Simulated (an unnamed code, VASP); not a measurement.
# Cross-check of CaS between VASP and the unnamed code, part 2 of 2

Wanted: the spread between two codes on one cell, functional and k mesh. The cell is taken from a series of VASP runs on this material, whose earlier steps may have relaxed, scaled or displaced it; both programs get it as it stands.

VASP 6.6.1 and the unnamed code.

So far. Step 3 (VASP: band structure, PBE): The run ends at a pressure of 0.96 GPa. Step 5 (unnamed code: single point, PBE): The run ends at a pressure of 0.80 GPa.

## 6. VASP: single point, PBE

Level of this step: PBE; plane waves and PAW (Ca_sv, S) (VASP).

The same cell, functional, mesh and smearing now go to VASP, with its own data sets and cutoff.

The input, INCAR:

```
SYSTEM = CaS
PREC = Accurate
ENCUT = 400
EDIFF = 1E-08
NELM = 100
ISMEAR = 0
SIGMA = 0.02
LREAL = .FALSE.
ALGO = Normal
GGA = PE
NBANDS = 14
LORBIT = 11
LWAVE = .FALSE.
LCHARG = .FALSE.
KPAR = 4
```

The input, POSCAR:

```
CaS
1.0
    0.0000000000      2.8430000000      2.8430000000
    2.8430000000      0.0000000000      2.8430000000
    2.8430000000      2.8430000000      0.0000000000
Ca S
1 1
Direct
    0.0000000000      0.0000000000      0.0000000000
    0.5000000000      0.5000000000      0.5000000000
```

The input, KPOINTS:

```
Automatic mesh
0
Gamma
8 8 8
0 0 0
```

The input, KPOINTS_OPT:

```
points round the band edges
26
Reciprocal
  0.0000000000   0.0000000000   0.0000000000 1
  0.5000000000   0.5000000000   0.0000000000 1
 -0.0000000000  -0.0036198200  -0.0036198200 1
  0.0000000000   0.0036198200   0.0036198200 1
 -0.0036198200   0.0000000000  -0.0036198200 1
  0.0036198200   0.0000000000   0.0036198200 1
 -0.0036198200  -0.0036198200   0.0000000000 1
  0.0036198200   0.0036198200   0.0000000000 1
 -0.0000000000  -0.0135743251  -0.0135743251 1
  0.0000000000   0.0135743251   0.0135743251 1
 -0.0135743251   0.0000000000  -0.0135743251 1
  0.0135743251   0.0000000000   0.0135743251 1
 -0.0135743251  -0.0135743251   0.0000000000 1
  0.0135743251   0.0135743251   0.0000000000 1
  0.5000000000   0.4963801800  -0.0036198200 1
  0.5000000000   0.5036198200   0.0036198200 1
  0.4963801800   0.5000000000  -0.0036198200 1
  0.5036198200   0.5000000000   0.0036198200 1
  0.4963801800   0.4963801800   0.0000000000 1
  0.5036198200   0.5036198200   0.0000000000 1
  0.5000000000   0.4864256749  -0.0135743251 1
  0.5000000000   0.5135743251   0.0135743251 1
  0.4864256749   0.5000000000  -0.0135743251 1
  0.5135743251   0.5000000000   0.0135743251 1
  0.4864256749   0.4864256749   0.0000000000 1
  0.5135743251   0.5135743251   0.0000000000 1
```

PAW data sets: Ca_sv and S (PBE family, release 64).

The run is started by

```
$ mpirun -np 4 vasp_std
```

Numbers of over 12 decimals in the logs are rounded to 6 here.

The log of the run:

```text
[... set-up lines as in an earlier step ...]
 entering main loop
       N       E                     dE             d eps       ncg     rms          rms(c)
DAV:   1     0.995708469733E+02    0.99571E+02   -0.67938E+03   812   0.888E+02
DAV:   2    -0.588655815284E+01   -0.10546E+03   -0.99497E+02  1024   0.238E+02
DAV:   3    -0.104168988089E+02   -0.45303E+01   -0.44955E+01  1076   0.488E+01
DAV:   4    -0.106161711654E+02   -0.19927E+00   -0.19915E+00  1196   0.910E+00
[...]
DAV:  14    -0.103622592518E+02    0.44994E-07   -0.20170E-08   980   0.112E-03    0.148E-03
DAV:  15    -0.103622592896E+02   -0.37750E-07   -0.94272E-09   554   0.670E-04    0.391E-04
DAV:  16    -0.103622592990E+02   -0.93880E-08   -0.93123E-10   454   0.244E-04
   1 F= -.10362259E+02 E0= -.10362259E+02  d E =-.743218E-63
 Start KPOINTS_OPT (optional k-point list driver)
k-point batch [1-26\26]
       N       E                     dE             ncg
DAV:   1    -0.184365080797E+04   -0.87726E+04      728
DAV:   2    -0.456919938405E+04   -0.27255E+04      968
DAV:   3    -0.466571122220E+04   -0.96512E+02      878
DAV:   4    -0.466942610471E+04   -0.37149E+01     1066
DAV:   5    -0.466946181127E+04   -0.35707E-01      832
DAV:   6    -0.466946227109E+04   -0.45982E-03     1054
DAV:   7    -0.466946227386E+04   -0.27620E-05      856
DAV:   8    -0.466946227392E+04   -0.60469E-07      914
DAV:   9    -0.466946227392E+04   -0.25138E-08      598
```

OUTCAR, selected parts (step 6):

```text
  Total        0.2776339      0.2776339      0.2776339      0.0000000      0.0000000      0.0000000
  in kB        9.6788215      9.6788215      9.6788215      0.0000000      0.0000000      0.0000000
  external PRESSURE =       9.6788215 kB  Pullay stress =       0.0000000 kB

 POSITION                                       TOTAL-FORCE (eV/Angst)
 -----------------------------------------------------------------------------------
      0.00000      0.00000      0.00000        -0.000000      0.000000      0.000000
      2.84300      2.84300      2.84300         0.000000     -0.000000     -0.000000
 -----------------------------------------------------------------------------------
    total drift:                                0.000000      0.000000      0.000000

  FREE ENERGIE OF THE ION-ELECTRON SYSTEM (eV)
  ---------------------------------------------------
  free  energy   TOTEN  =       -10.3622592990 eV

  energy  without entropy=      -10.3622592990  energy(sigma->0) =      -10.36225930

[... 1 part as in an earlier step ...]

[... 2 further parts left out ...]
[key lines of the parts left out:]
E-fermi :   2.9956
```

The gap is read on the k-mesh alone, so it is an upper bound where the band edges lie off the mesh.

## 7. Differences

The two programs side by side:

| quantity | unnamed code | VASP | difference |
| --- | --- | --- | --- |
| pressure (GPa) | 0.80 | 0.97 | -0.17 |
| gap on the k mesh (eV) | 2.352 | 2.345 | +0.006 |

A gap on the mesh is an upper bound, since the band edges may lie between its points.

## 8. What the set-up changes

Further runs change the set-up of one program: the unnamed code's method, potentials or start, or VASP's data sets, cutoff or form of LDA. The table gives the unnamed code less VASP for each quantity, since a change that brings one quantity closer may part another.

| run | pressure (GPa) | gap on the k mesh (eV) |
| --- | --- | --- |
| as above | -0.17 | 0.0063 |
| unnamed code's all-electron LAPW method | -0.18 | 0.0067 |

The further unnamed-code run took 2.3 s on 2 threads of Intel Xeon Platinum 8488C (Sapphire Rapids), shared host.

## 9. The unnamed code: band structure, PBE, spin-orbit coupling

Levels along a path test the potential and the projectors away from the mesh points.

The cell is taken from a series of VASP runs on this material, whose earlier steps may have relaxed, scaled or displaced it; both programs get it as it stands.

The input, input.yaml:

```yaml
crystal:
  lattice:
    - [0.0, 2.843, 2.843]
    - [2.843, 0.0, 2.843]
    - [2.843, 2.843, 0.0]
  atoms:
    - { symbol: Ca, position: [0.0, 0.0, 0.0] }
    - { symbol: S, position: [0.5, 0.5, 0.5] }
hamiltonian:
  xc: pbe
  pseudopotentials: { kind: paw_fr }
magnetization:
  noncollinear: true
  spin_orbit: true
kpoints:
  mp_grid: { grid: [8, 8, 8] }
  band_path:
    path:
      - [0.0, 0.0, 0.0]
      - [0.16667, 0.0, 0.16667]
      - [0.33333, 0.0, 0.33333]
      - [0.5, 0.0, 0.5]
      - [0.5, 0.08333, 0.58333]
      - [0.5, 0.18333, 0.68333]
      - [0.5, 0.25, 0.75]
      - [0.45, 0.3, 0.75]
      - [0.40833, 0.34167, 0.75]
      - [0.35, 0.35, 0.7]
      - [0.225, 0.225, 0.45]
      - [0.075, 0.075, 0.15]
      - [0.03333, 0.03333, 0.03333]
      - [0.23333, 0.23333, 0.23333]
      - [0.4, 0.4, 0.4]
      - [0.51667, 0.46667, 0.51667]
      - [0.55833, 0.38333, 0.55833]
      - [0.60833, 0.28333, 0.60833]
      - [0.60833, 0.25, 0.64167]
      - [0.55833, 0.25, 0.69167]
      - [0.51667, 0.25, 0.73333]
      - [0.5, 0.3, 0.7]
      - [0.5, 0.38333, 0.61667]
      - [0.5, 0.48333, 0.51667]
      - [0.475, 0.475, 0.55]
      - [0.425, 0.425, 0.65]
      - [0.38333, 0.38333, 0.73333]
      - [0.59167, 0.18333, 0.59167]
      - [0.55, 0.1, 0.55]
      - [0.5, 0.0, 0.5]
    npoints: 1
scf:
  occupations: { method: gaussian, width: 0.02 }
  n_extra_bands: 14
output:
  forces: true
  stress: true
  eigenvalues: true
```

The run is started by

```
$ dft run input.yaml --threads 2 --pin off --max-ram 4608MiB --backend cpu --events-out ev --progress --plain --runs-dir out
```

The log of the run:

```text
[...]
non-collinear run that drives no moment, with spin-orbit: no starting moment large enough to seed its density (crystal.atoms[].spin), no starting occupations that ask for one, no magnetisation constraint and no magnetic field, so the semilocal B_xc is pinned to zero
Crystal: 2 atoms, lattice volume = 45.958 Å³
[...]
k-point 1: bands = [... 12 lower, 5.7666, 5.7666, 5.8206, 5.8206, 10.1803, 10.1803, 10.4093, 10.4093, ... 10 higher]
  k-point 2: bands = [... 12 lower, 5.3227, 5.3227, 5.3720, 5.3720, 10.3070, 10.3070, 10.9916, 10.9916, ... 10 higher]
  k-point 28: bands = [... 12 lower, 4.2410, 4.2410, 4.4666, 4.4666, 10.8403, 10.8403, 10.8545, 10.8545, ... 10 higher]
[key lines of the parts left out:]
SCF converged after 8 iterations
Magnetization: |M| = 0.0000 μB,  M = (+0.0000, +0.0000, +0.0000) μB
Free energy (F): -2723.303506 eV
Fermi energy:    7.209275 eV
P = ⅓ Tr σ = 0.7953 GPa (7.953 kbar)
```

It took 3.7 s on 2 threads of Intel Xeon Platinum 8488C (Sapphire Rapids), shared host; peak memory 0.44 GiB.

## 10. VASP: band structure, PBE, spin-orbit coupling

The same cell, functional, mesh and smearing now go to VASP, with its own data sets and cutoff.

The input, INCAR:

```
SYSTEM = CaS
PREC = Accurate
ENCUT = 400
EDIFF = 1E-06
NELM = 100
ISMEAR = 0
SIGMA = 0.02
LREAL = .FALSE.
ALGO = Normal
GGA = PE
LNONCOLLINEAR = .TRUE.
MAGMOM = 0 0 0 0 0 0
NBANDS = 28
GGA_COMPAT = .FALSE.
LASPH = .TRUE.
LSORBIT = .TRUE.
LORBIT = 11
LWAVE = .FALSE.
LCHARG = .FALSE.
KPAR = 4
ISIF = 2
```

POSCAR is that of step 6.

KPOINTS is that of step 6.

The input, KPOINTS_OPT:

```
Line mode
16
Line-mode
Reciprocal
  0.00000000   0.00000000   0.00000000 GAMMA
  0.50000000   0.00000000   0.50000000 X

  0.50000000   0.00000000   0.50000000 X
  0.50000000   0.25000000   0.75000000 W

  0.50000000   0.25000000   0.75000000 W
  0.37500000   0.37500000   0.75000000 K

  0.37500000   0.37500000   0.75000000 K
  0.00000000   0.00000000   0.00000000 GAMMA

  0.00000000   0.00000000   0.00000000 GAMMA
  0.50000000   0.50000000   0.50000000 L

  0.50000000   0.50000000   0.50000000 L
  0.62500000   0.25000000   0.62500000 U

  0.62500000   0.25000000   0.62500000 U
  0.50000000   0.25000000   0.75000000 W

  0.50000000   0.25000000   0.75000000 W
  0.50000000   0.50000000   0.50000000 L

  0.50000000   0.50000000   0.50000000 L
  0.37500000   0.37500000   0.75000000 K

  0.62500000   0.25000000   0.62500000 U
  0.50000000   0.00000000   0.50000000 X
```

The run is started by

```
$ mpirun -np 4 vasp_ncl
```

The log of the run:

```text
[... set-up lines as in an earlier step ...]
 entering main loop
       N       E                     dE             d eps       ncg     rms          rms(c)
DAV:   1     0.118693570624E+03    0.11869E+03   -0.64962E+03  1624   0.889E+02
DAV:   2    -0.254323540220E+01   -0.12124E+03   -0.11525E+03  1824   0.272E+02
DAV:   3    -0.102699461852E+02   -0.77267E+01   -0.76544E+01  2600   0.611E+01
DAV:   4    -0.106154878679E+02   -0.34554E+00   -0.34353E+00  2412   0.104E+01
[...]
DAV:  11    -0.103661158351E+02   -0.16292E-03   -0.13656E-04  1860   0.765E-02    0.156E-02
DAV:  12    -0.103661291189E+02   -0.13284E-04   -0.24917E-05  1868   0.440E-02    0.209E-02
DAV:  13    -0.103661296783E+02   -0.55945E-06   -0.12053E-06  1772   0.834E-03
   1 F= -.10366130E+02 E0= -.10366130E+02  d E =-.297272E-48  mag=     0.0000    -0.0000     0.0000
 Start KPOINTS_OPT (optional k-point list driver)
k-point batch [1-29\160]
       N       E                     dE             ncg
DAV:   1    -0.167341406528E+04   -0.11721E+05     1632
DAV:   2    -0.512079019869E+04   -0.34474E+04     1916
DAV:   3    -0.532295912545E+04   -0.20217E+03     2464
DAV:   4    -0.533104445032E+04   -0.80853E+01     2296
DAV:   5    -0.533121521431E+04   -0.17076E+00     2216
DAV:   6    -0.533121648048E+04   -0.12662E-02     2196
DAV:   7    -0.533121650388E+04   -0.23404E-04     2248
DAV:   8    -0.533121650439E+04   -0.50275E-06     1580
[...]
k-point batch [146-160\160]
       N       E                     dE             ncg
DAV:   1     0.550338321041E+04   -0.83107E+04      848
DAV:   2     0.380959694384E+04   -0.16938E+04      956
DAV:   3     0.370952610189E+04   -0.10007E+03     1288
DAV:   4     0.370625286051E+04   -0.32732E+01     1180
DAV:   5     0.370618396443E+04   -0.68896E-01     1148
DAV:   6     0.370618344183E+04   -0.52260E-03     1112
DAV:   7     0.370618343147E+04   -0.10361E-04     1164
DAV:   8     0.370618343116E+04   -0.30905E-06      828
```

Parts of OUTCAR (step 10):

```text
  Total        0.2779381      0.2779381      0.2779381      0.0000000      0.0000000      0.0000000
  in kB        9.6894257      9.6894257      9.6894257      0.0000000      0.0000000      0.0000000
  external PRESSURE =       9.6894257 kB  Pullay stress =       0.0000000 kB

 POSITION                                       TOTAL-FORCE (eV/Angst)
 -----------------------------------------------------------------------------------
      0.00000      0.00000      0.00000        -0.000000      0.000000     -0.000000
      2.84300      2.84300      2.84300         0.000000     -0.000000      0.000000
 -----------------------------------------------------------------------------------
    total drift:                                0.000000      0.000000      0.000000

  FREE ENERGIE OF THE ION-ELECTRON SYSTEM (eV)
  ---------------------------------------------------
  free  energy   TOTEN  =       -10.3661296783 eV

  energy  without entropy=      -10.3661296783  energy(sigma->0) =      -10.36612968

 magnetization (x)
# of ion       s       p       d       tot
------------------------------------------
    1        0.000  -0.000  -0.000  -0.000
    2       -0.000   0.000   0.000  -0.000
--------------------------------------------------
tot         -0.000  -0.000  -0.000  -0.000

 magnetization (y)
# of ion       s       p       d       tot
------------------------------------------
    1        0.000   0.000   0.000   0.000
    2       -0.000   0.000   0.000  -0.000
--------------------------------------------------
tot         -0.000   0.000   0.000  -0.000

 magnetization (z)
# of ion       s       p       d       tot
------------------------------------------
    1        0.000  -0.000   0.000   0.000
    2        0.000   0.000   0.000   0.000
--------------------------------------------------
tot          0.000  -0.000   0.000   0.000

[... 1 part as in an earlier step ...]

[... 2 further parts left out ...]
[key lines of the parts left out:]
E-fermi :   2.9950
```

The run ends at a pressure of 0.97 GPa.

## 11. Differences

What differs besides the data sets and the points named for the pairs above, as far as they apply: spin-orbit coupling enters by fully relativistic files in the unnamed code and inside the spheres in VASP. Total energies have different zeros and are not compared.

Compared:

| quantity | unnamed code | VASP | difference |
| --- | --- | --- | --- |
| pressure (GPa) | 0.80 | 0.97 | -0.17 |
| gap over the path points (eV) | 2.320 | 2.315 | +0.006 |

Levels at points of the path, from each program's valence-band top (eV; 6 filled, then empty):

| k (reciprocal lattice) | unnamed code | VASP |
| --- | --- | --- |
| 0.000 0.000 0.000 | -0.09 -0.09 0.00 0.00 0.00 0.00 4.13 4.13 4.13 4.13 4.14 4.14 | -0.09 -0.09 0.00 0.00 0.00 0.00 4.13 4.13 4.13 4.13 4.14 4.14 |
| 0.167 0.000 0.167 | -1.35 -1.35 -0.38 -0.38 -0.32 -0.32 3.54 3.54 4.76 4.76 4.92 4.92 | -1.35 -1.35 -0.38 -0.38 -0.32 -0.32 3.54 3.54 4.75 4.75 4.92 4.92 |
| 0.333 0.000 0.333 | -2.31 -2.31 -0.75 -0.75 -0.69 -0.69 2.67 2.67 5.34 5.34 5.66 5.66 | -2.31 -2.31 -0.75 -0.75 -0.69 -0.69 2.67 2.67 5.35 5.35 5.66 5.66 |
| 0.500 0.000 0.500 | -2.32 -2.32 -0.87 -0.87 -0.81 -0.81 2.32 2.32 5.57 5.57 6.01 6.01 | -2.32 -2.32 -0.87 -0.87 -0.81 -0.81 2.31 2.31 5.58 5.58 6.01 6.01 |
| 0.500 0.083 0.583 | -2.26 -2.26 -1.07 -1.07 -1.01 -1.01 2.71 2.71 5.72 5.72 6.42 6.42 | -2.26 -2.26 -1.07 -1.07 -1.02 -1.02 2.70 2.70 5.72 5.72 6.42 6.42 |
| 0.500 0.183 0.683 | -2.05 -2.05 -1.53 -1.53 -1.47 -1.47 3.86 3.86 5.69 5.69 5.91 5.91 | -2.05 -2.05 -1.53 -1.53 -1.47 -1.47 3.86 3.86 5.69 5.69 5.92 5.92 |
| 0.500 0.250 0.750 | -1.83 -1.83 -1.81 -1.81 -1.58 -1.58 4.79 4.79 4.80 4.80 5.97 5.97 | -1.83 -1.83 -1.81 -1.81 -1.59 -1.59 4.79 4.79 4.81 4.81 5.98 5.98 |
| 0.450 0.300 0.750 | -1.98 -1.98 -1.83 -1.83 -1.35 -1.35 4.13 4.13 5.50 5.50 6.08 6.08 | -1.98 -1.98 -1.83 -1.83 -1.35 -1.35 4.13 4.13 5.50 5.50 6.09 6.09 |
| 0.408 0.342 0.750 | -2.06 -2.06 -1.89 -1.89 -1.12 -1.12 3.75 3.75 6.01 6.01 6.31 6.31 | -2.06 -2.06 -1.89 -1.89 -1.12 -1.12 3.75 3.75 6.02 6.02 6.32 6.32 |
| 0.350 0.350 0.700 | -2.15 -2.15 -1.97 -1.97 -1.11 -1.11 4.09 4.09 6.08 6.08 6.25 6.25 | -2.15 -2.15 -1.97 -1.97 -1.11 -1.11 4.09 4.09 6.08 6.08 6.26 6.26 |

Among the levels compared at these points, filled levels agree within 6 meV and empty ones within 11 meV.

## 12. Other set-ups

Further runs change the set-up of one program: the unnamed code's method, potentials or start, or VASP's data sets, cutoff or form of LDA. The table gives the unnamed code less VASP for each quantity, since a change that brings one quantity closer may part another.

| run | pressure (GPa) | gap over the path points (eV) |
| --- | --- | --- |
| as above | -0.17 | 0.0058 |
| unnamed code's all-electron LAPW method | -0.18 | 0.0065 |

The further unnamed-code run took 21 s on 2 threads of Intel Xeon Platinum 8488C (Sapphire Rapids), shared host.

## 13. Outcome

| Item | Value |
| --- | --- |
| difference in gap over the path points (band structure, PBE) | 0.0062 eV |
| difference in gap on the k mesh (single point, PBE) | 0.0063 eV |
| difference in gap over the path points (band structure, PBE, spin-orbit coupling) | 0.0058 eV |

In words: The difference in gap on the k mesh is 0.0063 eV (single point, PBE), within the 0.08 eV picked in this series as the mark of a large difference. For single point, PBE, no further run moves any of the tabulated differences by more than a quarter of its size. For band structure, PBE, spin-orbit coupling, no further run moves any of the tabulated differences by more than a quarter of its size. 2 further runs of this series are not shown here. How closely two codes agree says nothing of how well the functional describes the real material.

[Lines on the potential files, build, host, timing and source positions are cut from VASP's logs without a mark.]

[Logs are printed without paths, hosts, clocks, repeated set-up lines and the standing remarks that a program may print on its own settings, such as how far it seeks lower states.]

[Hosts, paths, dates, database ids (printed as entryN), source tags and the programs' standing remarks are cut or masked in the printed files.]
